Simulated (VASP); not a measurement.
# Lattice of P2W across functionals and dispersion corrections, part 2 of 3

Aim: relax P2W at several levels and hold each cell against experiment. The start is a cell from a database of measured crystal structures.

VASP 6.6.1, plane waves and PAW; the level of theory is named at each step.

Still holding for the runs below: The k-mesh is coarse for a metal.

So far. Step 2 (Relaxation with PBEsol): It ends with a largest force of 0.005 eV/Å and a pressure of 0.01 GPa. The volume lies -1.2 % from that of the database's start, which holds the thermal and zero-point expansion of its experiment. The conventional cell has a = 3.149, b = 11.129 and c = 4.952 Å.

### Step 3. Relaxation with LDA

This step: LDA; plane waves and PAW (P, W) (VASP 6.6.1).

LDA, the lowest rung, knows the local density alone.

The input, INCAR:

```
SYSTEM = P2W
PREC = Accurate
ENCUT = 520
EDIFF = 1E-06
NELM = 100
ISMEAR = -1
SIGMA = 0.05
LREAL = .FALSE.
ALGO = Normal
GGA = CA
NBANDS = 22
LASPH = .TRUE.
LORBIT = 11
LWAVE = .FALSE.
LCHARG = .FALSE.
KPAR = 2
IBRION = 2
NSW = 60
ISIF = 3
EDIFFG = -0.01
```

The input, POSCAR:

```
P2W
1.0
    3.1649000000      0.0000000000      0.0000000000
    0.0000000000      0.0000000000      4.9732000000
    1.5824500000     -5.5799500000      0.0000000000
P W
4 2
Direct
    0.4299000000      0.1167000000      0.1402000000
    0.5701000000      0.6167000000      0.8598000000
    0.2980000000      0.8003000000      0.4040000000
    0.7020000000      0.3003000000      0.5960000000
    0.0931400000      0.0000000000      0.8137200000
    0.9068600000      0.5000000000      0.1862800000
```

The input, KPOINTS:

```
Automatic mesh
0
Gamma
7 5 7
0 0 0
```

The projector-augmented-wave data sets are P and W (PBE family, release 64).

The run is started by

```
> mpirun -np 2 vasp_std
```

What it wrote:

```text
[banner, memory and clock lines left out]
running    2 mpi-ranks, on    1 nodes
 distrk:  each k-point on    1 cores,    2 groups
 distr:  one band on    1 cores,    1 groups

 POSCAR found type information on POSCAR P W
 POSCAR found :  2 types and       6 ions
 [... a notice as in an earlier step ...]

 LDA part: xc-table for (Slater(with rela. corr.)+CA(PZ))
 , standard interpolation
 POSCAR, INCAR and KPOINTS ok, starting setup
 FFT: planning ... GRIDC
 FFT: planning ... GRID_SOFT
 FFT: planning ... GRID
 WAVECAR not read
 entering main loop
       N       E                     dE             d eps       ncg     rms          rms(c)
DAV:   1     0.113230137687E+03    0.11323E+03   -0.13957E+04  2112   0.129E+03
DAV:   2    -0.469160994813E+02   -0.16015E+03   -0.15060E+03  2662   0.269E+02
DAV:   3    -0.572580612526E+02   -0.10342E+02   -0.99369E+01  2912   0.597E+01
DAV:   4    -0.575159161534E+02   -0.25785E+00   -0.25608E+00  2852   0.101E+01
DAV:   5    -0.575214703614E+02   -0.55542E-02   -0.55486E-02  2888   0.134E+00    0.388E+01
DAV:   6    -0.558579667832E+02    0.16635E+01   -0.77322E+00  3308   0.139E+01    0.158E+01
DAV:   7    -0.556106509690E+02    0.24732E+00   -0.15610E+00  2824   0.733E+00    0.971E+00
DAV:   8    -0.555164401716E+02    0.94211E-01   -0.27057E-01  3018   0.347E+00    0.479E-01
DAV:   9    -0.555160865922E+02    0.35358E-03   -0.20739E-02  2758   0.828E-01    0.387E-01
DAV:  10    -0.555158575839E+02    0.22901E-03   -0.14539E-03  2692   0.232E-01    0.202E-01
DAV:  11    -0.555157858011E+02    0.71783E-04   -0.36083E-04  2690   0.105E-01    0.766E-02
DAV:  12    -0.555157861540E+02   -0.35291E-06   -0.69235E-05  2708   0.516E-02    0.167E-02
DAV:  13    -0.555157852392E+02    0.91475E-06   -0.44364E-06  2616   0.130E-02
   1 F= -.55515785E+02 E0= -.55510437E+02  d E =-.555158E+02
 curvature:   0.00 expect dE= 0.000E+00 dE for cont linesearch  0.000E+00
 trial: gam= 0.00000 g(F)=  0.535E-02 g(S)=  0.112E+00 ort = 0.000E+00 (trialstep = 0.100E+01)
 search vector abs. value=  0.118E+00
 bond charge predicted
       N       E                     dE             d eps       ncg     rms          rms(c)
DAV:   1    -0.555599422169E+02   -0.44156E-01   -0.42612E+00  2238   0.122E+01    0.500E+00
DAV:   2    -0.554899613859E+02    0.69981E-01   -0.12694E-01  2622   0.215E+00    0.325E+00
DAV:   3    -0.554592793131E+02    0.30682E-01   -0.97775E-02  2400   0.169E+00    0.848E-01
DAV:   4    -0.554582447253E+02    0.10346E-02   -0.52512E-03  2592   0.406E-01    0.223E-01
DAV:   5    -0.554581778229E+02    0.66902E-04   -0.24165E-04  2954   0.830E-02    0.651E-02
DAV:   6    -0.554581751054E+02    0.27175E-05   -0.20964E-05  2662   0.256E-02    0.200E-02
DAV:   7    -0.554581751241E+02   -0.18724E-07   -0.18957E-06  1910   0.963E-03
   2 F= -.55458175E+02 E0= -.55453088E+02  d E =0.576101E-01
[... from here on, the cycles between the ionic steps are left out ...]
   3 F= -.55536345E+02 E0= -.55531092E+02  d E =-.205593E-01
   4 F= -.55536346E+02 E0= -.55531095E+02  d E =-.205611E-01
   5 F= -.55537366E+02 E0= -.55532057E+02  d E =-.101945E-02
   6 F= -.55537395E+02 E0= -.55532095E+02  d E =-.104906E-02
   7 F= -.55537629E+02 E0= -.55532288E+02  d E =-.233136E-03
   8 F= -.55537638E+02 E0= -.55532285E+02  d E =-.242327E-03
   9 F= -.55537669E+02 E0= -.55532287E+02  d E =-.316290E-04
  10 F= -.55537686E+02 E0= -.55532315E+02  d E =-.486265E-04
 curvature:  -0.41 expect dE=-0.228E-04 dE for cont linesearch -0.112E-07
 trial: gam= 0.30188 g(F)=  0.230E-04 g(S)=  0.324E-04 ort =-0.260E-05 (trialstep = 0.826E+00)
 search vector abs. value=  0.764E-04
 bond charge predicted
       N       E                     dE             d eps       ncg     rms          rms(c)
DAV:   1    -0.555377139488E+02   -0.27570E-04   -0.40956E-03  2112   0.332E-01    0.273E-02
DAV:   2    -0.555377047657E+02    0.91831E-05   -0.86003E-05  2882   0.594E-02    0.136E-02
DAV:   3    -0.555377020405E+02    0.27252E-05   -0.11322E-05  2766   0.191E-02    0.757E-03
DAV:   4    -0.555377014064E+02    0.63408E-06   -0.11752E-06  1848   0.695E-03
  11 F= -.55537701E+02 E0= -.55532311E+02  d E =-.150443E-04
 trial-energy change:   -0.000015  1 .order   -0.000016   -0.000045    0.000013
 step:   0.6420(harm=  0.6420)  dis= 0.00056  next Energy=   -55.537704 (dE=-0.175E-04)
 reached required accuracy - stopping structural energy minimisation
```

Elapsed: 3.3 min, on 2 MPI ranks of AMD EPYC 7R43, shared host; peak memory 0.4 GiB.

OUTCAR, selected parts (step 3):

```text
 Found     48 irreducible k-points:

   NELECT =      32.0000    total number of electrons

 E-fermi :   9.2458

 k-point     1 :       0.0000    0.0000    0.0000
  band No.  band energies     occupation
    ...
     12       6.6959      2.00000
     13       7.0744      2.00000
     14       7.6750      2.00000
     15       7.9899      2.00000
     16       8.3435      2.00000
     17       9.5575      0.00392
     18      10.6118      0.00000
     19      10.6296      0.00000
     20      11.2895      0.00000
     21      12.1522      0.00000
    ...

 k-point     2 :       0.1429    0.0000    0.0000
  band No.  band energies     occupation
    ...
     12       6.5465      2.00000
     13       6.8450      2.00000
     14       7.4643      2.00000
     15       8.2654      2.00000
     16       8.7861      1.99980
     17      10.0747      0.00000
     18      10.2451      0.00000
     19      11.2521      0.00000
     20      11.4195      0.00000
     21      12.1242      0.00000
    ...

  Total        0.0123560     -0.0272905      0.0034605      0.0000000      0.0000000      0.0000000
  in kB        0.2296729     -0.5072762      0.0643245      0.0000000      0.0000000      0.0000000
  external PRESSURE =      -0.0710929 kB  Pullay stress =       0.0000000 kB

  energy-cutoff  :      520.00
  volume of cell :       86.19
      direct lattice vectors                 reciprocal lattice vectors
     3.141351557  0.000000000  0.000000000     0.318334316  0.090087039  0.000000000
     0.000000000  0.000000000  4.943721211     0.000000000  0.000000000  0.202276778
     1.570675778 -5.550187940  0.000000000     0.000000000 -0.180174079  0.000000000

 POSITION                                       TOTAL-FORCE (eV/Angst)
 -----------------------------------------------------------------------------------
      1.57068     -0.77800      0.57957         0.000000     -0.000872      0.000541
      3.14135     -4.77218      3.05143         0.000000      0.000872      0.000541
      1.57068     -2.25201      3.95272         0.000000      0.000818     -0.000771
      3.14135     -3.29818      1.48085         0.000000     -0.000818     -0.000771
      1.57068     -4.51673      0.00111         0.000000      0.001730      0.000230
      3.14135     -1.03346      2.47297        -0.000000     -0.001730      0.000230
 -----------------------------------------------------------------------------------
    total drift:                               -0.000000      0.000000      0.000819

  FREE ENERGIE OF THE ION-ELECTRON SYSTEM (eV)
  ---------------------------------------------------
  free  energy   TOTEN  =       -55.5377014064 eV

  energy  without entropy=      -55.5269214706  energy(sigma->0) =      -55.53231144

 total charge
# of ion       s       p       d       tot
------------------------------------------
    1        1.020   1.475   0.000   2.496
    2        1.020   1.475   0.000   2.496
    3        1.028   1.463   0.000   2.491
    4        1.028   1.463   0.000   2.491
    5        0.559   0.681   4.547   5.787
    6        0.559   0.681   4.547   5.787
--------------------------------------------------
tot          5.214   7.239   9.094  21.548

[... 9 parts as in an earlier step ...]

[... 5 further parts left out ...]
```

CONTCAR:

```
P2W
   1.00000000000000
     3.1413515569842669    0.0000000000000000    0.0000000000000000
     0.0000000000000000    0.0000000000000000    4.9437212110994739
     1.5706757784921335   -5.5501879403123633    0.0000000000000000
  P               W
     4     2
Direct
     0.4299119123230887    0.1172339461584525    0.1401761753538299
     0.5700880876769113    0.6172339461584525    0.8598238246461702
     0.2971232319807127    0.7995425138215507    0.4057535360385817
     0.7028767680192873    0.2995425138215507    0.5942464639614182
     0.0931013421687829    0.0002235400199984    0.8137973156624342
     0.9068986578312170    0.5002235400199985    0.1862026843375659
```

The PAW data sets were made with PBE, though LDA sets exist; this is a small mismatch.

The steps of the relaxation:

```csv
step,energy less that of the first step (eV),largest force (eV/Å),pressure (GPa),volume (Å³)
1,0.0000,0.1964,-3.93,87.83
2,0.0576,0.3024,8.70,83.34
3,-0.0206,0.1446,0.04,86.27
4,-0.0206,0.1454,0.12,86.24
5,-0.0216,0.0669,-0.01,86.24
6,-0.0216,0.0513,0.02,86.24
7,-0.0218,0.0160,-0.10,86.25
8,-0.0219,0.0195,-0.12,86.26
9,-0.0219,0.0121,0.14,86.14
10,-0.0219,0.0147,0.05,86.18
11,-0.0219,0.0017,-0.01,86.19
```

```csv
"conventional cell, symmetrised",before,after,change
a (Å),3.165,3.141,-0.7 %
b (Å),11.160,11.100,-0.5 %
c (Å),4.973,4.944,-0.6 %
volume (Å³/atom),14.64,14.37,-1.9 %
```

The atoms that moved most (Å, as changes of fractional coordinates times the final cell):

```csv
atom,dx,dy,dz,length
P3,0.000,-0.010,-0.004,0.010
P4,0.000,0.010,-0.004,0.010
```

The relaxed structure:

```xyz
6
Lattice="3.1414 0.0000 0.0000 0.0000 0.0000 4.9437 1.5707 -5.5502 0.0000" Properties=species:S:1:pos:R:3 pbc="T T T"
P     1.5707   -0.7780    0.5796
P     3.1414   -4.7722    3.0514
P     1.5707   -2.2520    3.9527
P     3.1414   -3.2982    1.4809
W     1.5707   -4.5167    0.0011
W     3.1414   -1.0335    2.4730
```

Numbers from this step:

| Property | Result |
| --- | --- |
| free energy (TOTEN) | -55.5377 eV |
| energy at zero smearing | -55.5323 eV |
| Fermi energy | 9.246 eV |
| pressure | -0.007109 GPa |
| SCF cycles over all ionic steps | 60 |

It ends at 14.37 Å³/atom, -1.9 % from the start, with -0.01 GPa left. The conventional cell has a = 3.141, b = 11.100 and c = 4.944 Å.

### Step 4. Relaxation with PBE

This step: PBE; plane waves and PAW (P, W) (VASP 6.6.1).

PBE, the usual starting point, adds the gradient of the density.

Edit INCAR of step 3 so:

```diff
@@ -9,3 +9,3 @@
 ALGO = Normal
-GGA = CA
+GGA = PE
 NBANDS = 22
```

POSCAR is that of step 3.

KPOINTS is that of step 3.

The run is started by

```
> mpirun -np 2 vasp_std
```

What it wrote:

```text
[banner, memory and clock lines left out]
running    2 mpi-ranks, on    1 nodes
[...]
LDA part: xc-table for (Slater+PW92), standard interpolation
 POSCAR, INCAR and KPOINTS ok, starting setup
[...]
entering main loop
       N       E                     dE             d eps       ncg     rms          rms(c)
DAV:   1     0.117963385031E+03    0.11796E+03   -0.13957E+04  2112   0.129E+03
DAV:   2    -0.413951977647E+02   -0.15936E+03   -0.14995E+03  2672   0.267E+02
DAV:   3    -0.516188660707E+02   -0.10224E+02   -0.98205E+01  2936   0.590E+01
DAV:   4    -0.518631605391E+02   -0.24429E+00   -0.24259E+00  2860   0.971E+00
[...]
DAV:  12    -0.499101626249E+02   -0.10803E-04   -0.63102E-05  2706   0.524E-02    0.185E-02
DAV:  13    -0.499101607694E+02    0.18555E-05   -0.51877E-06  2694   0.131E-02    0.935E-03
DAV:  14    -0.499101597920E+02    0.97738E-06   -0.16051E-06  2036   0.807E-03
   1 F= -.49910160E+02 E0= -.49904744E+02  d E =-.499102E+02
[... from here on, the cycles between the ionic steps are left out ...]
   2 F= -.49883282E+02 E0= -.49877788E+02  d E =0.268776E-01
   3 F= -.49921725E+02 E0= -.49916287E+02  d E =-.115656E-01
   4 F= -.49921723E+02 E0= -.49916286E+02  d E =-.115636E-01
   5 F= -.49922170E+02 E0= -.49916843E+02  d E =-.446564E-03
   6 F= -.49922186E+02 E0= -.49916884E+02  d E =-.462912E-03
   7 F= -.49922248E+02 E0= -.49916944E+02  d E =-.612430E-04
   8 F= -.49922248E+02 E0= -.49916944E+02  d E =-.613845E-04
   9 F= -.49922263E+02 E0= -.49916967E+02  d E =-.156970E-04
  10 F= -.49922269E+02 E0= -.49916971E+02  d E =-.217078E-04
[...]
reached required accuracy - stopping structural energy minimisation
```

Elapsed: 3.2 min, on 2 MPI ranks; peak memory 0.45 GiB.

From OUTCAR (step 4):

```text
  Total        0.0047646     -0.0014590      0.0370769      0.0000000      0.0000000      0.0000000
  in kB        0.0856567     -0.0262300      0.6665547      0.0000000      0.0000000      0.0000000
  external PRESSURE =       0.2419938 kB  Pullay stress =       0.0000000 kB

 POSITION                                       TOTAL-FORCE (eV/Angst)
 -----------------------------------------------------------------------------------
      1.59227     -0.78081      0.58487         0.000000     -0.000148     -0.004371
      3.18455     -4.81932      3.08351        -0.000000      0.000148     -0.004371
      1.59227     -2.26062      3.99788         0.000000      0.001169      0.004626
      3.18455     -3.33950      1.49924        -0.000000     -0.001169      0.004626
      1.59227     -4.55640      4.99702         0.000000      0.002467     -0.000255
      3.18455     -1.04373      2.49838        -0.000000     -0.002467     -0.000255
 -----------------------------------------------------------------------------------
    total drift:                               -0.000000      0.000001      0.000358

  FREE ENERGIE OF THE ION-ELECTRON SYSTEM (eV)
  ---------------------------------------------------
  free  energy   TOTEN  =       -49.9222693805 eV

  energy  without entropy=      -49.9116723460  energy(sigma->0) =      -49.91697086

[... 2 parts as in an earlier step ...]

[... 2 further parts left out ...]
[key lines of the parts left out:]
E-fermi :   9.0307
```

Relaxation path:

```csv
step,energy less that of the first step (eV),largest force (eV/Å),pressure (GPa),volume (Å³)
1,0.0000,0.0892,3.02,87.83
2,0.0269,0.2237,-5.10,91.38
3,-0.0116,0.0586,-0.01,89.06
4,-0.0116,0.0578,0.04,89.04
5,-0.0120,0.0227,0.06,89.07
6,-0.0120,0.0214,0.06,89.08
7,-0.0121,0.0137,-0.08,89.16
8,-0.0121,0.0141,-0.08,89.15
9,-0.0121,0.0063,0.06,89.10
10,-0.0121,0.0048,0.02,89.12
```

```csv
"conventional cell, symmetrised",before,after,change
a (Å),3.165,3.185,+0.6 %
b (Å),11.160,11.200,+0.4 %
c (Å),4.973,4.997,+0.5 %
volume (Å³/atom),14.64,14.85,+1.5 %
```

The relaxed structure:

```xyz
6
Lattice="3.1845 0.0000 0.0000 0.0000 0.0000 4.9973 1.5923 -5.6001 0.0000" Properties=species:S:1:pos:R:3 pbc="T T T"
P     1.5923   -0.7808    0.5849
P     3.1845   -4.8193    3.0835
P     1.5923   -2.2606    3.9979
P     3.1845   -3.3395    1.4992
W     1.5923   -4.5564   -0.0003
W     3.1845   -1.0437    2.4984
```

It ends at 14.85 Å³/atom, +1.5 % from the start, with 0.02 GPa left. The conventional cell has a = 3.185, b = 11.200 and c = 4.997 Å.

### Step 5. Relaxation with r2SCAN

This step: r2SCAN; plane waves and PAW (P, W) (VASP 6.6.1).

r2SCAN adds the kinetic-energy density, costs more than a GGA and is run with LASPH.

Edit INCAR of step 4 so:

```diff
@@ -9,5 +9,5 @@
 ALGO = Normal
-GGA = PE
+METAGGA = R2SCAN
+LASPH = .TRUE.
 NBANDS = 22
-LASPH = .TRUE.
 LORBIT = 11
```

POSCAR is that of step 4.

KPOINTS is that of step 4.

The run is started by

```
> mpirun -np 2 vasp_std
```

What it wrote:

```text
[banner, memory and clock lines left out]
running    2 mpi-ranks, on    1 nodes
[...]
[... a notice as in an earlier step ...]

 LDA part: xc-table for (None), standard interpolation
 POSCAR, INCAR and KPOINTS ok, starting setup
[...]
entering main loop
       N       E                     dE             d eps       ncg     rms          rms(c)
DAV:   1     0.309085765302E+02    0.30909E+02   -0.14538E+04  2112   0.135E+03
DAV:   2    -0.134196766982E+03   -0.16511E+03   -0.15508E+03  2648   0.279E+02
DAV:   3    -0.145086092680E+03   -0.10889E+02   -0.10459E+02  2936   0.622E+01
DAV:   4    -0.145355371292E+03   -0.26928E+00   -0.26737E+00  2850   0.103E+01
[...]
DAV:  12    -0.141261239803E+03   -0.57492E-04   -0.93227E-05  3056   0.742E-02    0.249E-02
DAV:  13    -0.141261238171E+03    0.16320E-05   -0.63331E-06  2610   0.190E-02    0.100E-02
DAV:  14    -0.141261237896E+03    0.27511E-06   -0.11278E-06  1892   0.760E-03
   1 F= -.14126124E+03 E0= -.14125603E+03  d E =-.141261E+03
[... from here on, the cycles between the ionic steps are left out ...]
   2 F= -.14126551E+03 E0= -.14126045E+03  d E =-.427405E-02
   3 F= -.14126570E+03 E0= -.14126062E+03  d E =-.445972E-02
   4 F= -.14126684E+03 E0= -.14126193E+03  d E =-.114692E-02
   5 F= -.14126722E+03 E0= -.14126225E+03  d E =-.152445E-02
   6 F= -.14126755E+03 E0= -.14126262E+03  d E =-.325074E-03
   7 F= -.14126759E+03 E0= -.14126265E+03  d E =-.372447E-03
   8 F= -.14126765E+03 E0= -.14126273E+03  d E =-.601702E-04
 trial-energy change:   -0.000060  1 .order   -0.000062   -0.000094   -0.000030
 step:   1.2523(harm=  1.2523)  dis= 0.00137  next Energy=  -141.267663 (dE=-0.688E-04)
 reached required accuracy - stopping structural energy minimisation
```

The job ended after 12 min (2 MPI ranks; peak memory 0.49 GiB; 25 min of CPU time).

OUTCAR, selected parts (step 5):

```text
  Total       -0.0157274      0.0115371      0.0150127      0.0000000      0.0000000      0.0000000
  in kB       -0.2853230      0.2093038      0.2723581      0.0000000      0.0000000      0.0000000
  external PRESSURE =       0.0654463 kB  Pullay stress =       0.0000000 kB

 POSITION                                       TOTAL-FORCE (eV/Angst)
 -----------------------------------------------------------------------------------
      1.58972     -0.77295      0.58387         0.000000      0.001807     -0.004934
      3.17943     -4.80215      3.07501        -0.000000     -0.001807     -0.004934
      1.58972     -2.23548      3.98926         0.000000     -0.000893      0.007618
      3.17943     -3.33962      1.49812         0.000000      0.000893      0.007618
      1.58972     -4.53557      4.97788         0.000000      0.005259     -0.002684
      3.17943     -1.03953      2.48674        -0.000000     -0.005259     -0.002684
 -----------------------------------------------------------------------------------
    total drift:                               -0.000000      0.000001     -0.001121

  FREE ENERGIE OF THE ION-ELECTRON SYSTEM (eV)
  ---------------------------------------------------
  free  energy   TOTEN  =      -141.2676546901 eV

  energy  without entropy=     -141.2577998719  energy(sigma->0) =     -141.26272728

[... 2 parts as in an earlier step ...]

[... 2 further parts left out ...]
[key lines of the parts left out:]
E-fermi :   9.0885
```

(Part 2 of 3 ends here.)

[Lines on the potential files, build, host, timing and source positions are cut from VASP's logs without a mark.]

[Logs are printed without paths, hosts, clocks, repeated set-up lines and the standing remarks that a program may print on its own settings, such as how far it seeks lower states.]

[Hosts, paths, dates, database ids (printed as entryN), source tags and the programs' standing remarks are cut or masked in the printed files.]

[A measured line is paired with the nearest computed mode of its activity, which favours agreement.]

[In band tables of VASP the shares of atoms and orbitals are scaled to a sum of 1 inside the atoms' spheres.]
